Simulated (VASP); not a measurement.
# TaCo (R-3m) in VASP: a series of runs

The runs below take TaCo through single point, with PBEsol.

Everything below comes from runs of VASP 6.6.1. Logs are shortened: lines on timing, memory, paths and dates and some standing lists are left out, and cuts for length are marked.

## (1) The cell of the first run

Symmetry: R-3m, No. 166, trigonal system. The conventional cell has a = 4.372 Å, b = 4.372 Å, c = 5.235 Å, α = 90.00°, β = 90.00°, γ = 120.00°. Within 3.5 Å of Ta (site symmetry -3m) lie 8 Co at 2.62 to 2.67 Å and 6 Ta at 3.07 Å. Within 3.5 Å of Co (site symmetry -3m) lie 8 Ta at 2.62 to 2.67 Å and 6 Co at 3.07 Å.

## (2) Single point, PBEsol, collinear spin, ferromagnetic start

Input file INCAR:

```
  ALGO = Normal
  EDIFF = 1E-6
  ENCUT = 520
  GGA = PS
  ISIF = 2
  ISMEAR = 0
  ISPIN = 2
  LASPH = True
  LCHARG = False
  LMAXMIX = 4
  LORBIT = 11
  LREAL = False
  LWAVE = False
  MAGMOM = 0 2.5
  NBANDS = 21
  NELM = 150
  PREC = Accurate
  SIGMA = 0.05
```

Input file KPOINTS:

```
k-points
0
Gamma
  11 11 11
```

Input file POSCAR:

```
TaCo
1.0
    3.0683990000     -0.0230129925     -0.0230129925
   -0.0230129925      3.0683990000     -0.0230129925
   -0.0230129925     -0.0230129925      3.0683990000
Ta Co
1 1
Direct
    0.0000000000      0.0000000000      0.0000000000
    0.5000000000      0.5000000000      0.5000000000
```

Potentials or basis: VASP PAW PBE potentials, release 64 (Ta_pv, Co).

Launch:

```console
$ cat potpaw_PBE.64/Ta_pv/POTCAR potpaw_PBE.64/Co/POTCAR > POTCAR
$ mpirun -np 1 vasp_std > vasp.out
```

OUTCAR:

```text
EDIFF = 1E-6
   ENCUT = 520
   GGA = PS
   ISIF = 2
   ISMEAR = 0
   ISPIN = 2
   LASPH = True
   LORBIT = 11
   LREAL = False
   NELM = 150
   PREC = Accurate

 ion  position               nearest neighbor table
   1  0.000  0.000  0.000-   2 2.62   2 2.62   2 2.67   2 2.67   2 2.67   2 2.67   2 2.67   2 2.67

   2  0.500  0.500  0.500-   1 2.62   1 2.62   1 2.67   1 2.67   1 2.67   1 2.67   1 2.67   1 2.67

  LATTYP: Found a trigonal (rhomboedric) cell.
 ALAT       =     3.0685715926
 COS(alpha) =    -0.0149420690

  Lattice vectors:

 A1 = (   3.0683990000,  -0.0230129925,  -0.0230129925)
 A2 = (  -0.0230129925,   3.0683990000,  -0.0230129925)
 A3 = (  -0.0230129925,  -0.0230129925,   3.0683990000)

Analysis of symmetry for initial positions (statically):
=====================================================================
 Subroutine PRICEL returns:
 Original cell was already a primitive cell.

 Routine SETGRP: Setting up the symmetry group for a
 trigonal (rhombohedral) supercell.

 Subroutine GETGRP returns: Found 12 space group operations
 (whereof 12 operations were pure point group operations)
 out of a pool of 12 trial point group operations.

The static configuration has the point symmetry D_3d.

Analysis of symmetry for dynamics (positions and initial velocities):
=====================================================================
 Subroutine PRICEL returns:
 Original cell was already a primitive cell.

 Routine SETGRP: Setting up the symmetry group for a
 trigonal (rhombohedral) supercell.

 Subroutine GETGRP returns: Found 12 space group operations
 (whereof 12 operations were pure point group operations)
 out of a pool of 12 trial point group operations.

The dynamic configuration has the point symmetry D_3d.

Analysis of structural, dynamic, and magnetic symmetry:
=====================================================================
 Subroutine PRICEL returns:
 Original cell was already a primitive cell.

 Routine SETGRP: Setting up the symmetry group for a
 trigonal (rhombohedral) supercell.

 Subroutine GETGRP returns: Found 12 space group operations
 (whereof 12 operations were pure point group operations)
 out of a pool of 12 trial point group operations.

The overall configuration has the point symmetry D_3d.

 Subroutine INISYM returns: Found 12 space group operations
 (whereof 12 operations are pure point group operations),
 and found     1 'primitive' translations

[... 115 lines left out ...]
  volume/ion in A,a.u.               =      14.44        97.46
  Fermi-wavevector in a.u.,A,eV,Ry     =   1.448319  2.736926 28.539959  2.097628
  Thomas-Fermi vector in A             =   2.566173
   LORBIT       =     11    0 simple, 1 ext, 2 COOP (PROOUT), +10 PAW based schemes
   GGA     = PS    functional components
   LHFCALC =     F    Hartree Fock is set to
   AEXX    =    0.0000 exact exchange contribution
   IVDW    =     0    specifies the selected vdW correction
   LEPSILON=     F    determine dielectric tensor
   LRPA    =     F    only Hartree local field effects (RPA)
 spin polarized calculation
 Gauss-broadening in eV      SIGMA  =   0.05
  energy-cutoff  :      520.00
  volume of cell :       28.88
 maximum number of plane-waves:       789
   NGX = 11   NGY = 11   NGZ = 11

 number of electron      20.0000011 magnetization       0.7036957

 Free energy of the ion-electron system (eV)
  ---------------------------------------------------
  ext. energy  EPLUGINS =         0.00000000
  ---------------------------------------------------
  free energy    TOTEN  =       -20.43900216 eV

  energy without entropy =      -20.43476682  energy(sigma->0) =      -20.43688449

 E-fermi :   7.7162     XC(G=0): -13.0556

 val. band max:        7.7160952388   @ k =  -0.4545   0.1818   0.1818
 cond. band min:       7.7203250869   @ k =  -0.2727   0.1818   0.0909
 fundamental gap:      0.0042298481
 Fermi energy:         7.7162193297

 spin component 1

 k-point     1 :       0.0000    0.0000    0.0000
  band No.  band energies     occupation
      1     -26.7818      1.00000
      2     -26.7606      1.00000
      3     -26.7606      1.00000
      4      -1.2418      1.00000
      5       3.0309      1.00000
      6       3.0309      1.00000
[... 565 lines left out ...]
     20      24.9590      0.00000
     21      27.6309      0.00000

 [... further k-points ...]

 spin component 2

 k-point     1 :       0.0000    0.0000    0.0000
  band No.  band energies     occupation
      1     -26.7464      1.00000
      2     -26.7193      1.00000
      3     -26.7193      1.00000
      4      -1.1762      1.00000
      5       3.3534      1.00000
      6       3.3534      1.00000
[... 565 lines left out ...]
     20      25.0438      0.00000
     21      27.7506      0.00000

 [... further k-points ...]

------------------------ aborting loop because EDIFF is reached ----------------------------------------

  FORCE on cell =-STRESS in cart. coord.  units (eV):
  Direction    XX          YY          ZZ          XY          YZ          ZX
  --------------------------------------------------------------------------------------
  -------------------------------------------------------------------------------------
  Total       -2.0163601     -2.0163601     -2.0163601      0.1063190      0.1063190      0.1063190
  in kB     -111.8450684   -111.8450684   -111.8450684      5.8973892      5.8973892      5.8973892
  external PRESSURE =    -111.8450684 kB  Pullay stress =       0.0000000 kB

 VOLUME and BASIS-vectors are now :
 -----------------------------------------------------------------------------
  energy-cutoff  :      520.00
  volume of cell :       28.88
      direct lattice vectors                 reciprocal lattice vectors
     3.068399000 -0.023012992 -0.023012992     0.325939802  0.002463021  0.002463021
    -0.023012992  3.068399000 -0.023012992     0.002463021  0.325939802  0.002463021
    -0.023012992 -0.023012992  3.068399000     0.002463021  0.002463021  0.325939802

 POSITION                                       TOTAL-FORCE (eV/Angst)
 -----------------------------------------------------------------------------------
      0.00000      0.00000      0.00000        -0.000000     -0.000000      0.000000
      1.51119      1.51119      1.51119         0.000000      0.000000      0.000000
 -----------------------------------------------------------------------------------
    total drift:                                0.000000      0.000000     -0.000000

  FREE ENERGIE OF THE ION-ELECTRON SYSTEM (eV)
  ---------------------------------------------------
  free  energy   TOTEN  =       -20.4390021612 eV

  energy  without entropy=      -20.4347668199  energy(sigma->0) =      -20.43688449

 total charge

# of ion       s       p       d       tot
------------------------------------------
    1        0.373   6.196   2.253   8.822
    2        0.522   0.492   7.351   8.365
--------------------------------------------------
tot          0.895   6.688   9.603  17.186

 magnetization (x)

# of ion       s       p       d       tot
------------------------------------------
    1        0.001  -0.003   0.066   0.063
    2        0.017   0.013   0.610   0.640
--------------------------------------------------
tot          0.018   0.010   0.676   0.704
```

It took 1.9 min on 1 thread of Intel Xeon 6975P-C (Granite Rapids), shared host; peak memory 0.25 GiB.

Results:

```yaml
Free_energy: -20.4390 eV
Pressure: -11.2 GPa
Net_moment: 0.70 μB per cell
Site_moments: Ta +0.06; Co +0.64 μB
Valence_electrons_inside_the_program's_atomic_spheres: Ta 8.82; Co 8.37
```

Stress tensor (GPa, compression positive):
```
-11.18   0.59   0.59
  0.59 -11.18   0.59
  0.59   0.59 -11.18
```

Caveat: the cell stands under tension; the PAW data sets were made with another functional, which shifts forces and pressure a little; spin-orbit coupling is left out, which moves the levels of the heavy elements.

## (3) Single point, PBEsol, collinear spin, ferromagnetic start

Input file INCAR:

```
  PREC = Accurate
  ENCUT = 520
  EDIFF = 1E-6
  ISMEAR = 0
  SIGMA = 0.05
  LREAL = False
  LASPH = True
  NELM = 150
  ALGO = Normal
  ISIF = 2
  LWAVE = False
  LCHARG = False
  ISPIN = 2
  MAGMOM = 0 2.5
  LORBIT = 11
  LMAXMIX = 4
  GGA = PS
  NBANDS = 21
```

Input file KPOINTS:

```
Automatic mesh
0
Gamma
  11 11 11
```

Input file POSCAR:

```
TaCo
1.0
    3.0683990000      0.0230129925      0.0230129925
    0.0230129925      3.0683990000      0.0230129925
    0.0230129925      0.0230129925      3.0683990000
Ta Co
1 1
Direct
    0.0000000000      0.0000000000      0.0000000000
    0.5000000000      0.5000000000      0.5000000000
```

Potentials or basis: VASP PAW PBE potentials, release 64 (Ta_pv, Co).

Launch:

```console
$ cat potpaw_PBE.64/Ta_pv/POTCAR potpaw_PBE.64/Co/POTCAR > POTCAR
$ mpirun -np 1 vasp_std > vasp.out
```

OUTCAR:

```text
PREC = Accurate
   ENCUT = 520
   EDIFF = 1E-6
   ISMEAR = 0
   LREAL = False
   LASPH = True
   NELM = 150
   ISIF = 2
   ISPIN = 2
   LORBIT = 11
   GGA = PS

 ion  position               nearest neighbor table
   1  0.000  0.000  0.000-   2 2.64   2 2.64   2 2.64   2 2.64   2 2.64   2 2.64   2 2.70   2 2.70

   2  0.500  0.500  0.500-   1 2.64   1 2.64   1 2.64   1 2.64   1 2.64   1 2.64   1 2.70   1 2.70

  LATTYP: Found a trigonal (rhomboedric) cell.
 ALAT       =     3.0685715926
 COS(alpha) =     0.0150545564

  Lattice vectors:

 A1 = (   3.0683990000,   0.0230129925,   0.0230129925)
 A2 = (   0.0230129925,   3.0683990000,   0.0230129925)
 A3 = (   0.0230129925,   0.0230129925,   3.0683990000)

Analysis of symmetry for initial positions (statically):
=====================================================================
 Subroutine PRICEL returns:
 Original cell was already a primitive cell.

 Routine SETGRP: Setting up the symmetry group for a
 trigonal (rhombohedral) supercell.

[... 775 lines left out ...]
      5       3.3760      1.00000
      6       3.3760      1.00000
[... 565 lines left out ...]
     20      24.8297      0.00000
     21      27.8902      0.00000

 [... further k-points ...]

------------------------ aborting loop because EDIFF is reached ----------------------------------------

  FORCE on cell =-STRESS in cart. coord.  units (eV):
  Direction    XX          YY          ZZ          XY          YZ          ZX
  --------------------------------------------------------------------------------------
  -------------------------------------------------------------------------------------
  Total       -1.8125316     -1.8125316     -1.8125316     -0.0874241     -0.0874241     -0.0874241
  in kB     -100.5387750   -100.5387750   -100.5387750     -4.8493015     -4.8493015     -4.8493015
  external PRESSURE =    -100.5387750 kB  Pullay stress =       0.0000000 kB

 VOLUME and BASIS-vectors are now :
 -----------------------------------------------------------------------------
  energy-cutoff  :      520.00
  volume of cell :       28.88
      direct lattice vectors                 reciprocal lattice vectors
     3.068399000  0.023012992  0.023012992     0.325939252 -0.002426347 -0.002426347
     0.023012992  3.068399000  0.023012992    -0.002426347  0.325939252 -0.002426347
     0.023012992  0.023012992  3.068399000    -0.002426347 -0.002426347  0.325939252

 POSITION                                       TOTAL-FORCE (eV/Angst)
 -----------------------------------------------------------------------------------
      0.00000      0.00000      0.00000        -0.000000      0.000000      0.000000
      1.55721      1.55721      1.55721         0.000000     -0.000000      0.000000
 -----------------------------------------------------------------------------------
    total drift:                                0.000000      0.000000     -0.000000

  FREE ENERGIE OF THE ION-ELECTRON SYSTEM (eV)
  ---------------------------------------------------
  free  energy   TOTEN  =       -20.4397981311 eV

  energy  without entropy=      -20.4349286653  energy(sigma->0) =      -20.43736340

 total charge

# of ion       s       p       d       tot
------------------------------------------
    1        0.372   6.196   2.254   8.822
    2        0.522   0.494   7.348   8.363
--------------------------------------------------
tot          0.894   6.690   9.602  17.186

 magnetization (x)

# of ion       s       p       d       tot
------------------------------------------
    1        0.001  -0.004   0.078   0.076
    2        0.019   0.014   0.699   0.732
--------------------------------------------------
tot          0.020   0.011   0.777   0.808
```

stdout:

```text
POSCAR found type information on POSCAR TaCo
 POSCAR found :  2 types and       2 ions
 scaLAPACK will be used
 -----------------------------------------------------------------------------
|                                                                             |
|                                                                             |
|     You enforced a specific xc type in the INCAR file but a different       |
|     I HOPE YOU KNOW WHAT YOU ARE DOING!                                     |
|                                                                             |
 -----------------------------------------------------------------------------

 LDA part: xc-table for (Slater+PW92), standard interpolation
 POSCAR, INCAR and KPOINTS ok, starting setup
 FFT: planning ... GRIDC
 FFT: planning ... GRID_SOFT
 FFT: planning ... GRID
 WAVECAR not read
 entering main loop
```

Wall time 2.1 min (1 thread of Intel Xeon 6975P-C (Granite Rapids), shared host); peak memory 0.26 GiB.

Results:

- Free energy: -20.4398 eV
- Pressure: -10.1 GPa
- Net moment: 0.82 μB per cell
- Site moments: Ta +0.08; Co +0.73 μB
- Valence electrons inside the program's atomic spheres: Ta 8.82; Co 8.36

Levels at points of the mesh, in eV from the Fermi level:
Spin up:
| k point | band 7 | band 8 | band 9 | band 10 | band 11 | band 12 | band 13 | band 14 |
| --- | --- | --- | --- | --- | --- | --- | --- | --- |
| (0.00, 0.00, 0.00) | -2.03 | -2.03 | -1.87 | 0.20 | 0.20 | 3.95 | 4.06 | 4.06 |
Spin down:
```
           k point  band 7  band 8  band 9  band 10  band 11  band 12
(0.00, 0.00, 0.00)   -1.58   -1.58   -1.40     0.83     0.83     4.07
```

Caveat: the cell stands under tension; the PAW data sets were made with another functional, which shifts forces and pressure a little; spin-orbit coupling is left out, which moves the levels of the heavy elements.

## (4) Single point, PBEsol, collinear spin, ferromagnetic start

Input file INCAR:

```
PREC = Accurate
ENCUT = 520
EDIFF = 1E-6
ISMEAR = 0
SIGMA = 0.05
LREAL = F
LASPH = T
NELM = 150
ALGO = Normal
ISIF = 2
LWAVE = F
LCHARG = T
ISPIN = 2
MAGMOM = 0 2.5
LORBIT = 11
LMAXMIX = 4
GGA = PS
LELF = T
LVHAR = T
NBANDS = 21
```

KPOINTS is that of step 3.

Input file POSCAR:

```
TaCo
1.0
    3.0683990000      0.0460259850      0.0460259850
    0.0460259850      3.0683990000      0.0460259850
    0.0460259850      0.0460259850      3.0683990000
Ta Co
1 1
Direct
    0.0000000000      0.0000000000      0.0000000000
    0.5000000000      0.5000000000      0.5000000000
```

Launch:

```console
$ cat potpaw_PBE.64/Ta_pv/POTCAR potpaw_PBE.64/Co/POTCAR > POTCAR
$ mpirun -np 1 vasp_std > vasp.out
```

Wall time 53 s (1 thread of Intel Xeon 6975P-C (Granite Rapids), shared host); peak memory 0.25 GiB.

Results (log left out):

```
Free energy                                           : -20.4344 eV
Pressure                                              : -8.7 GPa
Net moment                                            : 0.95 μB per cell
Site moments                                          : Ta +0.09; Co +0.83 μB
Valence electrons inside the program's atomic spheres : Ta 8.83; Co 8.37
```

Stress tensor (GPa, compression positive):
```
-8.68 -1.11 -1.11
-1.11 -8.68 -1.11
-1.11 -1.11 -8.68
```

Levels at points of the mesh, in eV from the Fermi level:
Spin up:
```csv
k point,band 8,band 9,band 10,band 11,band 12,band 13
"(0.00, 0.00, 0.00)",-2.17,-1.85,0.15,0.15,3.86,4.09
```
Spin down:
```
           k point  band 7  band 8  band 9  band 10  band 11  band 12
(0.00, 0.00, 0.00)   -1.66   -1.66   -1.29     0.87     0.87     3.99
```

Caveat: the cell stands under tension; the PAW data sets were made with another functional, which shifts forces and pressure a little; spin-orbit coupling is left out, which moves the levels of the heavy elements.

## (5) Summary

| cell | gap on the mesh (eV) | pressure (GPa) | moment (μB) |
| --- | --- | --- | --- |
| a = 3.069 Å, angles 90.9°, 2 atoms | none | -11.2 | 0.70 |
| a = 3.069 Å, angles 89.1°, 2 atoms | none | -10.1 | 0.82 |
| a = 3.069 Å, angles 88.3°, 2 atoms | none | -8.7 | 0.95 |

Alike in all rows: task single point; level PBEsol; potentials or basis VASP PAW PBE potentials, release 64 (Ta_pv, Co); spin collinear, ferromagnetic start; k mesh 11 × 11 × 11; cutoff (eV) 520; smearing gaussian 0.05 eV.

Caveats: the cell stands under tension; the PAW data sets were made with another functional, which shifts forces and pressure a little; spin-orbit coupling is left out, which moves the levels of the heavy elements.

Absolute energies hang on the potentials; compare differences alone.
